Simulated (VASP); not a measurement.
# Ca3V8O24 (a cell with a defect) in VASP: single point with HSE06

Aim: the single point of Ca3V8O24 (a cell with a defect) with HSE06.

Program: VASP 6.6.1. These are calculated values, not measurements. Logs are shortened: lines on timing, memory, paths and dates and some standing lists are left out, and cuts for length are marked.

### Step 1. The cell of the first run

The cell holds a defect, 35 atoms: a = 8.027 Å, b = 11.336 Å, c = 11.018 Å, α = 42.06°, β = 91.62°, γ = 66.85°.

### Step 2. Single point, HSE06

POSCAR

```
Ca3V8O24
1.0
   -1.6434437300      3.6165548400      6.9751947100
    8.7619534100      0.0000000000      7.1928536600
   10.4053971300      3.6165548400      0.2176589500
Ca V O
3 8 24
Direct
   -0.3280915200      0.3284759500     -0.3290729600
    0.0011970500      0.0161556900      0.5005870500
    0.5013475100      0.4802778600      0.0017666500
    0.2133947500      0.3974814500      0.2952621100
    0.2348297600      0.4802089400      0.7641109800
    0.7401491400      0.9764583600      0.2676695500
    0.7127145500      0.9026078500      0.7910318700
    0.2960241200      0.0919278200      0.2138057900
    0.2670620900      0.0148934500      0.7395439600
    0.7638138700      0.5201990100      0.2342526700
    0.7914724500      0.5921946400      0.7134326900
    0.4446210100      0.2159240000      0.0565341200
    0.4263404500      0.1033216000      0.5879536800
    0.9172588000      0.6186653100      0.0796346300
    0.9563970800      0.6806741700      0.5502549800
    0.0563165100      0.2815051800      0.4438801700
    0.0801009600      0.3826329700      0.9178935500
    0.5884986100      0.8809551200      0.4269649500
    0.5494483000      0.8119691600      0.9557947800
    0.2418469500      0.5354105800      0.2866671900
    0.2539384700      0.6558501900      0.7081825300
    0.7972949900      0.1173886700      0.2452288400
    0.7360085300      0.0615373000      0.7571639100
    0.3255508900      0.3845305100      0.1776242400
    0.3714320700      0.4099291900      0.6937560100
    0.8002017400      0.9725252600      0.1312433600
    0.8275370100      0.8792524800      0.6811307900
    0.2884032000      0.9337795300      0.2422642400
    0.2450900200      0.8388832200      0.7969832400
    0.7072719500      0.3813450200      0.2540429400
    0.7568853600      0.4439006200      0.7370949800
    0.1781056000      0.1099409200      0.3260583700
    0.1294277600      0.0960804700      0.7985388400
    0.6944120400      0.5248021100      0.3707719700
    0.6815554400      0.6112753700      0.8279095400
```

INCAR.step1

```
SYSTEM = Ca3V8O24
PREC = Accurate ; ENCUT = 520
EDIFF = 1E-5 ; ISMEAR = 0
SIGMA = 0.01 ; LREAL = Auto
LASPH = .True. ; NELM = 80
ALGO = Normal ; ISIF = 2
LWAVE = .True. ; LCHARG = .False.
NBANDS = 162 ; GGA = PE
NELECT = 280.0 ; LUSENCCL = .False.
```

INCAR.step2

```
SYSTEM = Ca3V8O24
PREC = Accurate ; ENCUT = 520
EDIFF = 1E-7 ; ISMEAR = 0
SIGMA = 0.01 ; LREAL = Auto
LASPH = .True. ; NELM = 80
ALGO = Normal ; ISIF = 2
LWAVE = .False. ; LCHARG = .False.
GGA = PE ; LHFCALC = .True.
HFSCREEN = 0.2079 ; PRECFOCK = Fast
NBANDS = 162 ; ISTART = 1
NELECT = 280.0 ; LUSENCCL = .False.
```

KPOINTS

```
regular mesh
0
Gamma
  1 1 1
  0 0 0
```

Potentials or basis: VASP PAW PBE potentials, release 64 (Ca_sv, V_sv, O).

Run with:

```bash
$ cat potpaw_PBE.64/Ca_sv/POTCAR potpaw_PBE.64/V_sv/POTCAR potpaw_PBE.64/O/POTCAR > POTCAR
$ cp INCAR.step1 INCAR
$ mpirun -np 1 vasp_gam > vasp.out
$ cp INCAR.step2 INCAR
$ mpirun -np 1 vasp_gam > vasp.out
```

OUTCAR:

```text
SYSTEM = Ca3V8O24
   PREC = Accurate
   ENCUT = 520
   EDIFF = 1E-7
   ISMEAR = 0
   LREAL = Auto
   LASPH = .True.
   NELM = 80
   ISIF = 2
   GGA = PE
   LHFCALC = .True.
   HFSCREEN = 0.2079
   PRECFOCK = Fast
   ISTART = 1
   NELECT = 280.0

 ion  position               nearest neighbor table
   1  0.672  0.328  0.671-  31 2.19  23 2.19  34 2.31  25 2.32
   2  0.001  0.016  0.501-  32 2.27  29 2.31  30 2.31  21 2.32  22 2.32  27 2.36
   3  0.501  0.480  0.002-  24 2.27  22 2.31  21 2.31  30 2.32  29 2.32  35 2.36
   4  0.213  0.397  0.295-  20 1.60  24 1.66  13 1.92  14 1.93  16 2.06
   5  0.235  0.480  0.764-  25 1.65  21 1.67  15 1.86  12 1.89  17 2.01
   6  0.740  0.976  0.268-  26 1.62  22 1.68  15 1.89  12 1.91  18 2.02
   7  0.713  0.903  0.791-  23 1.64  27 1.65  13 1.87  14 1.88  19 2.12
   8  0.296  0.092  0.214-  28 1.60  32 1.66  18 1.92  17 1.93  12 2.05
   9  0.267  0.015  0.740-  33 1.62  29 1.68  19 1.89  16 1.91  13 2.02
  10  0.764  0.520  0.234-  34 1.65  30 1.67  19 1.86  16 1.89  14 2.01
  11  0.791  0.592  0.713-  31 1.64  35 1.65  18 1.87  17 1.88  15 2.12
  12  0.445  0.216  0.057-   5 1.89   6 1.91   8 2.05
  13  0.426  0.103  0.588-   7 1.87   4 1.92   9 2.02
  14  0.917  0.619  0.080-   7 1.88   4 1.93  10 2.01
  15  0.956  0.681  0.550-   5 1.86   6 1.89  11 2.12
  16  0.056  0.282  0.444-  10 1.89   9 1.91   4 2.06
  17  0.080  0.383  0.918-  11 1.88   8 1.93   5 2.01
  18  0.588  0.881  0.427-  11 1.87   8 1.92   6 2.02
  19  0.549  0.812  0.956-  10 1.86   9 1.89   7 2.12
  20  0.242  0.535  0.287-   4 1.60
  21  0.254  0.656  0.708-   5 1.67   3 2.31   2 2.32
  22  0.797  0.117  0.245-   6 1.68   3 2.31   2 2.32
  23  0.736  0.062  0.757-   7 1.64   1 2.19
  24  0.326  0.385  0.178-   4 1.66   3 2.27
  25  0.371  0.410  0.694-   5 1.65   1 2.32
  26  0.800  0.973  0.131-   6 1.62
  27  0.828  0.879  0.681-   7 1.65   2 2.36
  28  0.288  0.934  0.242-   8 1.60
  29  0.245  0.839  0.797-   9 1.68   2 2.31   3 2.32
  30  0.707  0.381  0.254-  10 1.67   2 2.31   3 2.32
  31  0.757  0.444  0.737-  11 1.64   1 2.19
  32  0.178  0.110  0.326-   8 1.66   2 2.27
  33  0.129  0.096  0.799-   9 1.62
  34  0.694  0.525  0.371-  10 1.65   1 2.31
  35  0.682  0.611  0.828-  11 1.65   3 2.36

  LATTYP: Found a base centered monoclinic cell.
 ALAT       =    14.3323757304
 B/A-ratio  =     0.5046692758
 C/A-ratio  =     0.7909491046
 COS(beta)  =    -0.4403374340

  Lattice vectors:

 A1 = (   1.6434437300,  -3.6165548400,  -6.9751947100)
 A2 = (   1.6434437200,   3.6165548400,  -6.9751947100)
 A3 = (   8.7619534100,   0.0000000000,   7.1928536600)

Analysis of symmetry for initial positions (statically):
=====================================================================
 Subroutine PRICEL returns:
 Original cell was already a primitive cell.

 Routine SETGRP: Setting up the symmetry group for a
 base centered monoclinic supercell.

 Subroutine GETGRP returns: Found  1 space group operations
 (whereof  1 operations were pure point group operations)
 out of a pool of  4 trial point group operations.

The static configuration has the point symmetry C_1 .

Analysis of symmetry for dynamics (positions and initial velocities):
=====================================================================
 Subroutine PRICEL returns:
 Original cell was already a primitive cell.

 Routine SETGRP: Setting up the symmetry group for a
 base centered monoclinic supercell.

 Subroutine GETGRP returns: Found  1 space group operations
 (whereof  1 operations were pure point group operations)
 out of a pool of  4 trial point group operations.

The dynamic configuration has the point symmetry C_1 .

 Subroutine INISYM returns: Found  1 space group operations
 (whereof  1 operations are pure point group operations),
 and found     1 'primitive' translations

----------------------------------------------------------------------------------------

                                     Primitive cell

  volume of cell :     527.5641

  direct lattice vectors                    reciprocal lattice vectors
    -1.643443730  3.616554840  6.975194710    -0.049308417  0.138253123  0.060064903
     8.761953410  0.000000000  7.192853660     0.046324228 -0.138253123  0.082597158
    10.405397130  3.616554840  0.217658950     0.049308417  0.138253123 -0.060064903

  length of vectors
     8.027061570 11.336179750 11.018127507     0.158597095  0.167577297  0.158597095

  position of ions in fractional coordinates (direct lattice)
     0.671908480  0.328475950  0.670927040
     0.001197050  0.016155690  0.500587050
     0.501347510  0.480277860  0.001766650
     0.213394750  0.397481450  0.295262110
     0.234829760  0.480208940  0.764110980
     0.740149140  0.976458360  0.267669550
[... 27 lines left out ...]
     0.694412040  0.524802110  0.370771970
     0.681555440  0.611275370  0.827909540

  ion indices of the primitive-cell ions
   primitive index   ion index
                 1           1
                 2           2
                 3           3
                 4           4
                 5           5
                 6           6
[... 27 lines left out ...]
                34          34
                35          35

----------------------------------------------------------------------------------------

 KPOINTS: regular mesh

Automatic generation of k-mesh.
 Grid dimensions read from file:
 generate k-points for:    1    1    1

 Generating k-lattice:

  Cartesian coordinates                     Fractional coordinates (reciprocal lattice)
    -0.049308417  0.138253123  0.060064903     1.000000000  0.000000000  0.000000000
     0.046324228 -0.138253123  0.082597158     0.000000000  1.000000000  0.000000000
     0.049308417  0.138253123 -0.060064903     0.000000000  0.000000000  1.000000000

  Length of vectors
     0.158597095  0.167577297  0.158597095

  Shift w.r.t. Gamma in fractional coordinates (k-lattice)
     0.000000000  0.000000000  0.000000000

 Subroutine IBZKPT returns following result:
 ===========================================

 Found      1 irreducible k-points:

 Following reciprocal coordinates:
            Coordinates               Weight
  0.000000  0.000000  0.000000      1.000000
   k-points           NKPTS =      1   k-points in BZ     NKDIM =      1   number of bands    NBANDS=    162
   number of dos      NEDOS =    301   number of ions     NIONS =     35
   total plane-waves  NPLWV = 423360
   dimension x,y,z NGX =    60 NGY =   84 NGZ =   84
   dimension x,y,z NGXF=   120 NGYF=  168 NGZF=  168
   ions per type =               3   8  24
   NGX,Y,Z   is equivalent  to a cutoff of  12.43, 12.32, 12.67 a.u.
   NGXF,Y,Z  is equivalent  to a cutoff of  24.85, 24.64, 25.35 a.u.
 SYSTEM =  Ca3V8O24
   PREC   = accura    normal or accurate (medium, high low for compatibility)
   ISTART =      1    job   : 0-new  1-cont  2-samecut
   ICHARG =      0    charge: 1-file 2-atom 10-const
   ISPIN  =      1    spin polarized calculation?
   LNONCOLLINEAR =      F non collinear calculations
   LSORBIT =      F    spin-orbit coupling
   LASPH  =      T    aspherical Exc in radial PAW
   ENCUT  =  520.0 eV  38.22 Ry    6.18 a.u.  14.93 21.08 20.49*2*pi/ulx,y,z
   NELM   =     80;   NELMIN=  2; NELMDL=  0     # of ELM steps
   EDIFF  = 0.1E-06   stopping-criterion for ELM
   LREAL  =      T    real-space projection
   EDIFFG = 0.1E-05   stopping-criterion for IOM
   NSW    =      0    number of steps for IOM
   IBRION =     -1    ionic relax: 0-MD 1-quasi-New 2-CG
   NFREE  =      0    steps in history (QN), initial steepest desc. (CG)
   ISIF   =      2    stress and relaxation
   ISYM   =      3    0-nonsym 1-usesym 2-fastsym
   POTIM  = 0.5000    time-step for ionic-motion
   TEBEG  =    0.0;   TEEND  =   0.0 temperature during run
   PSTRESS=    0.0 pullay stress
   NELECT =     280.0000    total number of electrons
   NUPDOWN=      -1.0000    fix difference up-down
   EMIN   =  10.00;   EMAX   =-10.00  energy-range for DOS
   EFERMI =   0.00;   METHOD = LEGACY
   ISMEAR =     0;   SIGMA  =   0.01  broadening in eV -4-tet -1-fermi 0-gaus
   EFERMI_NEDOS =   21; number of points for ismear=-14 and -15
   IALGO  =     38    algorithm
   IMIX   =      1    mixing-type and parameters
     AMIX     =   0.40;   BMIX     =  1.00
     AMIX_MAG =   1.60;   BMIX_MAG =  1.00
  volume/ion in A,a.u.               =      15.07       101.72
  Fermi-wavevector in a.u.,A,eV,Ry     =   1.325468  2.504770 23.903589  1.756864
  Thomas-Fermi vector in A             =   2.454926
   LORBIT       =      0    0 simple, 1 ext, 2 COOP (PROOUT), +10 PAW based schemes
   GGA     = PE    functional components
   LHFCALC =     T    Hartree Fock is set to
   PRECFOCK=fast      Normal, Fast or Accurate (Low or Medium for compatibility)
   ENCUT4O =  -1.0   cutoff for four orbital integrals eV
   NKREDX  =     1    reduce k-point grid by
   NKREDY  =     1    reduce k-point grid by
   NKREDZ  =     1    reduce k-point grid by
   AEXX    =    0.2500 exact exchange contribution
   HFSCREEN=    0.2079 screening length (either q_TF or 0.3 A-1)
   HFSCREENC=   0.2079 screening length for correlation (either q_TF or 0.3 A-1)
   ENCUTFOCK=  -1.0 apply spherical cutoff to Coloumb kernel
   IVDW    =     0    specifies the selected vdW correction
   LEPSILON=     F    determine dielectric tensor
   LRPA    =     F    only Hartree local field effects (RPA)
 non-spin polarized calculation
 Gauss-broadening in eV      SIGMA  =   0.01
  energy-cutoff  :      520.00
  volume of cell :      527.56
 maximum number of plane-waves:      7082
 NGX is ok and might be reduce to    60
  NGX = 32; NGY = 48; NGZ = 42

 number of electron     280.0000007 magnetization

 Free energy of the ion-electron system (eV)
  ---------------------------------------------------
  ext. energy  EPLUGINS =         0.00000000
  ---------------------------------------------------
  free energy    TOTEN  =      -347.95184068 eV

  energy without entropy =     -347.95184068  energy(sigma->0) =     -347.95184068

 E-fermi :  -0.7776     XC(G=0):  -7.4485

 val. band max:       -0.8948250988   @ k =   0.0000   0.0000   0.0000
 cond. band min:       3.2986275690   @ k =   0.0000   0.0000   0.0000
 fundamental gap:      4.1934526678
 Fermi energy:        -0.7775596384

 k-point     1 :       0.0000    0.0000    0.0000
  band No.  band energies     occupation
      1     -69.7873      2.00000
      2     -69.7810      2.00000
      3     -69.4967      2.00000
      4     -69.4946      2.00000
      5     -69.4906      2.00000
      6     -69.4892      2.00000
[... 144 lines left out ...]
    151       4.4299      0.00000
    152       4.4657      0.00000
 [bands above 152 left out]

------------------------ aborting loop because EDIFF is reached ----------------------------------------

  FORCE on cell =-STRESS in cart. coord.  units (eV):
  Direction    XX          YY          ZZ          XY          YZ          ZX
  --------------------------------------------------------------------------------------
  -------------------------------------------------------------------------------------
  Total        3.2649054      2.4219217      7.0524717      0.1688980      0.0429482      5.8824552
  in kB        9.9153025      7.3552164     21.4178916      0.5129322      0.1304308     17.8646286
  external PRESSURE =      12.8961369 kB  Pullay stress =       0.0000000 kB

 VOLUME and BASIS-vectors are now :
 -----------------------------------------------------------------------------
  energy-cutoff  :      520.00
  volume of cell :      527.56
      direct lattice vectors                 reciprocal lattice vectors
    -1.643443730  3.616554840  6.975194710    -0.049308417  0.138253123  0.060064903
     8.761953410  0.000000000  7.192853660     0.046324228 -0.138253123  0.082597158
    10.405397130  3.616554840  0.217658950     0.049308417  0.138253123 -0.060064903

 POSITION                                       TOTAL-FORCE (eV/Angst)
 -----------------------------------------------------------------------------------
      8.75511      4.85644      7.19541         0.000154      0.015108     -0.006233
      5.34840      1.81473      0.23351        -0.022313      0.016182     -0.043029
      3.40262      1.81954      6.95195         0.024129     -0.019077      0.042712
      6.20433      1.83959      4.41176        -0.067330      0.013120      0.667256
     11.77252      3.61272      5.25837        -0.328106      0.003201      0.491599
     10.12450      3.64483     12.24447        -0.406143     -0.047702      0.475145
[... 27 lines left out ...]
      7.31509      3.85230      8.69919        -0.687982     -0.175532      0.248806
     12.85060      5.45906      9.33100        -0.621237     -0.004185      0.283881
 -----------------------------------------------------------------------------------
    total drift:                                0.002612      0.007165      0.002629

  FREE ENERGIE OF THE ION-ELECTRON SYSTEM (eV)
  ---------------------------------------------------
  free  energy   TOTEN  =      -347.9518406810 eV

  energy  without entropy=     -347.9518406810  energy(sigma->0) =     -347.95184068
```

Wall time 3.4 min (1 × NVIDIA H100 80GB with 1 thread of AMD EPYC 7R13 (Zen 3), shared host); peak memory 1.6 GiB.

What came out:

| Quantity | Value |
| --- | --- |
| Free energy | -347.9518 eV |
| Largest force | 0.803 eV/Å |

Forces in eV/Å, atoms in the order of the input:
```
Ca   0.000  0.015 -0.006
Ca  -0.022  0.016 -0.043
Ca   0.024 -0.019  0.043
V   -0.067  0.013  0.667
V   -0.328  0.003  0.492
V   -0.406 -0.048  0.475
V   -0.092  0.005  0.665
V    0.058  0.010 -0.679
V    0.387 -0.057 -0.502
V    0.351  0.000 -0.462
V    0.097  0.006 -0.670
O    0.034 -0.018 -0.053
O    0.066  0.052 -0.075
O    0.055 -0.058 -0.092
O    0.076  0.033 -0.015
O   -0.027 -0.024  0.062
O   -0.052 -0.053  0.095
O   -0.077  0.049  0.072
O   -0.069  0.042  0.019
O   -0.404 -0.031 -0.453
O   -0.455  0.070 -0.573
O   -0.394 -0.056 -0.516
O   -0.516  0.051 -0.604
O    0.599  0.011 -0.326
O    0.676 -0.175 -0.257
O    0.618  0.154 -0.157
O    0.618 -0.012 -0.282
O    0.412 -0.040  0.450
O    0.418 -0.053  0.543
O    0.430  0.065  0.543
O    0.515  0.053  0.614
O   -0.602  0.009  0.330
O   -0.615  0.167  0.162
O   -0.688 -0.176  0.249
O   -0.621 -0.004  0.284
```

Caveat: the k points lie up to 1.00 Å⁻¹ apart, too coarse for converged energies, forces and pressures; the cell carries a net charge on a neutralising background, which shifts energy and pressure; the cell is charged against a uniform background, so pressure and absolute levels hang on convention; the PAW data sets were made with another functional, which shifts forces and pressure a little.
